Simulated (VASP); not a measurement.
# MgZn2 (P-62m) in VASP: notebook, part 2 of 2

VASP 6.6.1. The steps go on from the part before.

### Step 3. Single point, PBEsol

This run uses another cell than the first one, of 15.67 Å³/atom, 1.045 times its volume.

INCAR reads:

```
SYSTEM = MgZn2
PREC = Accurate ; ENCUT = 520
EDIFF = 1E-6 ; ISMEAR = -1
SIGMA = 0.1 ; LREAL = .FALSE.
LASPH = .TRUE. ; NELM = 60
ALGO = Normal ; ISIF = 2
LWAVE = .FALSE. ; LCHARG = .FALSE.
GGA = PS ; NBANDS = 35
```

KPOINTS reads:

```
regular mesh
0
G
  6 6 5
  0 0 0
```

POSCAR reads:

```
MgZn2
1.0
    4.8364799891      0.0000000000      0.0000000000
   -2.4182351316      4.1885121354      0.0000000000
    0.0000000000      0.0000000000      4.6420692087
Mg Zn
2 4
Direct
    0.6666666667      0.3333333333      0.5000000000
    0.3333333333      0.6666666667      0.5000000000
    0.0000000000      0.3196200000      0.0000000000
    0.6803800000      0.6803800000      0.0000000000
    0.3196200000      0.0000000000      0.0000000000
    0.0000000000      0.0000000000      0.5000000000
```

Potentials or basis: VASP PAW PBE potentials, release 64 (Mg, Zn).

Launch:

```bash
> cat potpaw_PBE.64/Mg/POTCAR potpaw_PBE.64/Zn/POTCAR > POTCAR
> mpirun -np 1 vasp_std > vasp.out
```

OUTCAR:

```text
SYSTEM = MgZn2
   PREC = Accurate
   ENCUT = 520
   EDIFF = 1E-6
   ISMEAR = -1
   LREAL = .FALSE.
   LASPH = .TRUE.
   NELM = 60
   ISIF = 2
   GGA = PS

 ion  position               nearest neighbor table
   1  0.667  0.333  0.500-   6 2.79   2 2.79   2 2.79   6 2.79   2 2.79   6 2.79   4 2.85   4 2.85
                             3 2.85   3 2.85   5 2.85   5 2.85
   2  0.333  0.667  0.500-   6 2.79   1 2.79   1 2.79   6 2.79   1 2.79   6 2.79   5 2.85   5 2.85
                             3 2.85   3 2.85   4 2.85   4 2.85
   3  0.000  0.320  0.000-   5 2.68   4 2.68   6 2.79   6 2.79   1 2.85   1 2.85   2 2.85   2 2.85
                             4 2.85   5 2.85   5 2.85   4 2.85
   4  0.680  0.680  0.000-   3 2.68   5 2.68   6 2.79   6 2.79   1 2.85   1 2.85   2 2.85   2 2.85
                             3 2.85   5 2.85   5 2.85   3 2.85
   5  0.320  0.000  0.000-   3 2.68   4 2.68   6 2.79   6 2.79   2 2.85   2 2.85   1 2.85   1 2.85
                             3 2.85   4 2.85   4 2.85   3 2.85
   6  0.000  0.000  0.500-   3 2.79   3 2.79   5 2.79   5 2.79   4 2.79   4 2.79   1 2.79   2 2.79
                             2 2.79   1 2.79   1 2.79   2 2.79

  LATTYP: Found a hexagonal cell.
 ALAT       =     4.8364799891
 C/A-ratio  =     0.9598032493

[... 189 lines left out ...]
 fundamental gap:      0.0862608228
 Fermi energy:         3.5215128847

 k-point     1 :       0.0000    0.0000    0.0000
  band No.  band energies     occupation
      1      -6.3402      2.00000
      2      -4.6208      2.00000
      3      -4.3628      2.00000
      4      -4.3628      2.00000
      5      -4.3262      2.00000
      6      -4.2877      2.00000
[... 787 lines left out ...]
     34      11.0111      0.00000
     35      11.0111      0.00000

------------------------ aborting loop because EDIFF is reached ----------------------------------------

  FORCE on cell =-STRESS in cart. coord.  units (eV):
  Direction    XX          YY          ZZ          XY          YZ          ZX
  --------------------------------------------------------------------------------------
  -------------------------------------------------------------------------------------
  Total        2.0166823      2.0166800     -0.1285343      0.0000023      0.0000000     -0.0000000
  in kB       34.3595351     34.3594957     -2.1899226      0.0000399      0.0000000     -0.0000000
  external PRESSURE =      22.1763694 kB  Pullay stress =       0.0000000 kB

 VOLUME and BASIS-vectors are now :
 -----------------------------------------------------------------------------
  energy-cutoff  :      520.00
  volume of cell :       94.04
      direct lattice vectors                 reciprocal lattice vectors
     4.836479989  0.000000000  0.000000000     0.206761943  0.119373892  0.000000000
    -2.418235132  4.188512135  0.000000000     0.000000000  0.238748264  0.000000000
     0.000000000  0.000000000  4.642069209     0.000000000  0.000000000  0.215421174

 POSITION                                       TOTAL-FORCE (eV/Angst)
 -----------------------------------------------------------------------------------
      2.41824      1.39617      2.32103        -0.000000      0.000000      0.000000
      0.00000      2.79234      2.32103        -0.000000      0.000000      0.000000
     -0.77292      1.33873      0.00000         0.021507     -0.037251      0.000000
      1.64533      2.84978      0.00000         0.021507      0.037251      0.000000
      1.54584      0.00000      0.00000        -0.043014      0.000000     -0.000000
      0.00000      0.00000      2.32103        -0.000000      0.000000      0.000000
 -----------------------------------------------------------------------------------
    total drift:                               -0.000012      0.000025      0.000000

  FREE ENERGIE OF THE ION-ELECTRON SYSTEM (eV)
  ---------------------------------------------------
  free  energy   TOTEN  =        -9.8192553147 eV

  energy  without entropy=       -9.7803957184  energy(sigma->0) =       -9.79982552
```

stdout:

```text
POSCAR found type information on POSCAR MgZn
 POSCAR found :  2 types and       6 ions
 scaLAPACK will be used
 -----------------------------------------------------------------------------
|                                                                             |
|                                                                             |
|     You enforced a specific xc type in the INCAR file but a different       |
|     I HOPE YOU KNOW WHAT YOU ARE DOING!                                     |
|                                                                             |
 -----------------------------------------------------------------------------

 LDA part: xc-table for (Slater+PW92), standard interpolation
 POSCAR, INCAR and KPOINTS ok, starting setup
 FFT: planning ... GRIDC
 FFT: planning ... GRID_SOFT
 FFT: planning ... GRID
 WAVECAR not read
 entering main loop
```

Run time: 46 s. Hardware: 1 thread of Intel Xeon Platinum 8488C (Sapphire Rapids), shared host; peak memory 0.22 GiB.

Results:

* Free energy: -9.8193 eV
* Pressure: 2.2 GPa
* Largest force: 0.043 eV/Å
* Band gap on the k mesh: none (metal or under the smearing width)

Forces on the atoms (eV/Å):
```
Mg   0.000  0.000  0.000
Mg   0.000  0.000  0.000
Zn   0.022 -0.037  0.000
Zn   0.022  0.037  0.000
Zn  -0.043  0.000  0.000
Zn   0.000  0.000  0.000
```

Levels at points of the mesh, in eV from the Fermi level:
| k point | band 24 | band 25 | band 26 | band 27 | band 28 | band 29 |
| --- | --- | --- | --- | --- | --- | --- |
| (0.00, 0.00, 0.00) | -1.25 | -1.25 | -0.50 | -0.50 | -0.31 | 0.19 |
| (0.50, 0.00, 0.00) | -2.71 | -0.74 | -0.01 | 0.08 | 0.20 | 3.12 |

Caveat: the PAW data sets were made with another functional, which shifts forces and pressure a little.

### Step 4. Single point, PBEsol

This run uses another cell than the first one, of 16.35 Å³/atom, 1.091 times its volume.

INCAR reads:

```
ALGO = Normal
EDIFF = 1E-7
ENCUT = 520
GGA = PS
ISIF = 2
ISMEAR = -1
LASPH = T
LCHARG = F
LREAL = F
LWAVE = F
NBANDS = 35
NELM = 100
PREC = Accurate
SIGMA = 0.1
```

KPOINTS reads:

```
k-points
0
Gamma
  6 6 5
```

POSCAR: that of step 3 with these lines changed.

```diff
@@ -2,5 +2,5 @@
 1.0
-    4.8364799891      0.0000000000      0.0000000000
-   -2.4182351316      4.1885121354      0.0000000000
-    0.0000000000      0.0000000000      4.6420692087
+    4.9055818964      0.0000000000      0.0000000000
+   -2.4527860158      4.2483561083      0.0000000000
+    0.0000000000      0.0000000000      4.7083934438
 Mg Zn
```

Potentials or basis: VASP PAW PBE potentials, release 64 (Mg, Zn).

Launch:

```bash
> cat potpaw_PBE.64/Mg/POTCAR potpaw_PBE.64/Zn/POTCAR > POTCAR
> mpirun -np 1 vasp_std > vasp.out
```

OUTCAR:

```text
EDIFF = 1E-7
   ENCUT = 520
   GGA = PS
   ISIF = 2
   ISMEAR = -1
   LASPH = T
   LREAL = F
   NELM = 100
   PREC = Accurate

 ion  position               nearest neighbor table
   1  0.667  0.333  0.500-   6 2.83   2 2.83   2 2.83   6 2.83   2 2.83   6 2.83   4 2.89   4 2.89
                             3 2.89   3 2.89   5 2.89   5 2.89
   2  0.333  0.667  0.500-   6 2.83   1 2.83   1 2.83   6 2.83   1 2.83   6 2.83   5 2.89   5 2.89
                             3 2.89   3 2.89   4 2.89   4 2.89
   3  0.000  0.320  0.000-   5 2.72   4 2.72   6 2.83   6 2.83   1 2.89   1 2.89   2 2.89   2 2.89
[... 1006 lines left out ...]
  -------------------------------------------------------------------------------------
  Total        0.1553618      0.1553617     -1.6548066      0.0000002      0.0000000      0.0000000
  in kB        2.5367096      2.5367067    -27.0192710      0.0000029      0.0000000      0.0000000
  external PRESSURE =      -7.3152849 kB  Pullay stress =       0.0000000 kB

 VOLUME and BASIS-vectors are now :
 -----------------------------------------------------------------------------
  energy-cutoff  :      520.00
  volume of cell :       98.13
      direct lattice vectors                 reciprocal lattice vectors
     4.905581896  0.000000000  0.000000000     0.203849415  0.117692345  0.000000000
    -2.452786016  4.248356108  0.000000000     0.000000000  0.235385164  0.000000000
     0.000000000  0.000000000  4.708393444     0.000000000  0.000000000  0.212386669

 POSITION                                       TOTAL-FORCE (eV/Angst)
 -----------------------------------------------------------------------------------
      2.45279      1.41612      2.35420        -0.000000      0.000000      0.000000
      0.00000      2.83224      2.35420        -0.000000     -0.000000      0.000000
     -0.78396      1.35786      0.00000         0.037144     -0.064336     -0.000000
      1.66883      2.89050      0.00000         0.037145      0.064336      0.000000
      1.56792      0.00000      0.00000        -0.074289      0.000000     -0.000000
      0.00000      0.00000      2.35420        -0.000000      0.000000      0.000000
 -----------------------------------------------------------------------------------
    total drift:                               -0.000011      0.000024      0.000000

  FREE ENERGIE OF THE ION-ELECTRON SYSTEM (eV)
  ---------------------------------------------------
  free  energy   TOTEN  =        -9.8347100503 eV

  energy  without entropy=       -9.7917638543  energy(sigma->0) =       -9.81323695
```

OSZICAR:

```text
N       E                     dE             d eps       ncg     rms          rms(c)
DAV:   1     0.310054926704E+03    0.31005E+03   -0.24342E+04  1470   0.199E+03
DAV:   2     0.105036103943E+02   -0.29955E+03   -0.29071E+03  1473   0.386E+02
DAV:   3    -0.102465421276E+02   -0.20750E+02   -0.20470E+02  1599   0.110E+02
DAV:   4    -0.105800938085E+02   -0.33355E+00   -0.33297E+00  1654   0.140E+01
DAV:   5    -0.105823633164E+02   -0.22695E-02   -0.22694E-02  1573   0.951E-01    0.550E+00
DAV:   6    -0.989521696453E+01    0.68715E+00   -0.39455E+00  1727   0.314E+01    0.411E+00
DAV:   7    -0.985419699850E+01    0.41020E-01   -0.23591E-01  1733   0.659E+00    0.202E+00
DAV:   8    -0.983576950982E+01    0.18427E-01   -0.23559E-02  1557   0.159E+00    0.242E-01
DAV:   9    -0.983478407628E+01    0.98543E-03   -0.21506E-03  1925   0.165E+00    0.600E-02
DAV:  10    -0.983470538481E+01    0.78691E-04   -0.68876E-04  1738   0.555E-01    0.398E-02
DAV:  11    -0.983471265940E+01   -0.72746E-05   -0.20792E-04  1605   0.131E-01    0.152E-02
DAV:  12    -0.983471367105E+01   -0.10117E-05   -0.88995E-05  1731   0.138E-01    0.143E-02
DAV:  13    -0.983470981623E+01    0.38548E-05   -0.20192E-05  1724   0.117E-01    0.181E-03
DAV:  14    -0.983471020654E+01   -0.39031E-06   -0.47416E-06  1589   0.477E-02    0.330E-03
DAV:  15    -0.983471007647E+01    0.13007E-06   -0.67288E-07  1429   0.188E-02    0.981E-04
DAV:  16    -0.983471005032E+01    0.26156E-07   -0.60399E-08   792   0.359E-03
   1 F= -.98347101E+01 E0= -.98132370E+01  d E =-.429462E-01
```

It took 62 s on 1 thread of Intel Xeon Platinum 8488C (Sapphire Rapids), shared host; peak memory 0.22 GiB.

What came out:

* Free energy: -9.8347 eV
* Pressure: -0.7 GPa
* Largest force: 0.074 eV/Å
* Band gap on the k mesh: none (metal or under the smearing width)

Forces in eV/Å, atoms in the order of the input:
```
Mg   0.000  0.000  0.000
Mg   0.000  0.000  0.000
Zn   0.037 -0.064  0.000
Zn   0.037  0.064  0.000
Zn  -0.074  0.000  0.000
Zn   0.000  0.000  0.000
```

Levels at points of the mesh, in eV from the Fermi level:
```
           k point  band 24  band 25  band 26  band 27  band 28  band 29
(0.00, 0.00, 0.00)    -1.23    -1.23    -0.46    -0.46    -0.34     0.19
(0.50, 0.00, 0.00)    -2.67    -0.65    -0.08     0.11     0.17     3.09
```

Caveat: the PAW data sets were made with another functional, which shifts forces and pressure a little.

### Step 5. The runs side by side

```tsv
cell	gap on the mesh (eV)	pressure (GPa)	largest force (eV/Å)
P-62m, 14.99 Å³/atom	none	5.9	-
P-62m, 15.67 Å³/atom	none	2.2	0.04
P-62m, 16.35 Å³/atom	none	-0.7	0.07
```

Alike in all rows: task single point; level PBEsol; potentials or basis VASP PAW PBE potentials, release 64 (Mg, Zn); no spin polarisation; k mesh 6 × 6 × 5; cutoff (eV) 520; smearing fermi-dirac 0.1 eV.

Every run on the cell as given and a fine mesh finds a metal.

Caveats: the PAW data sets were made with another functional, which shifts forces and pressure a little.

Total energies depend on the potentials used, so only differences within one code and one set of settings carry meaning.
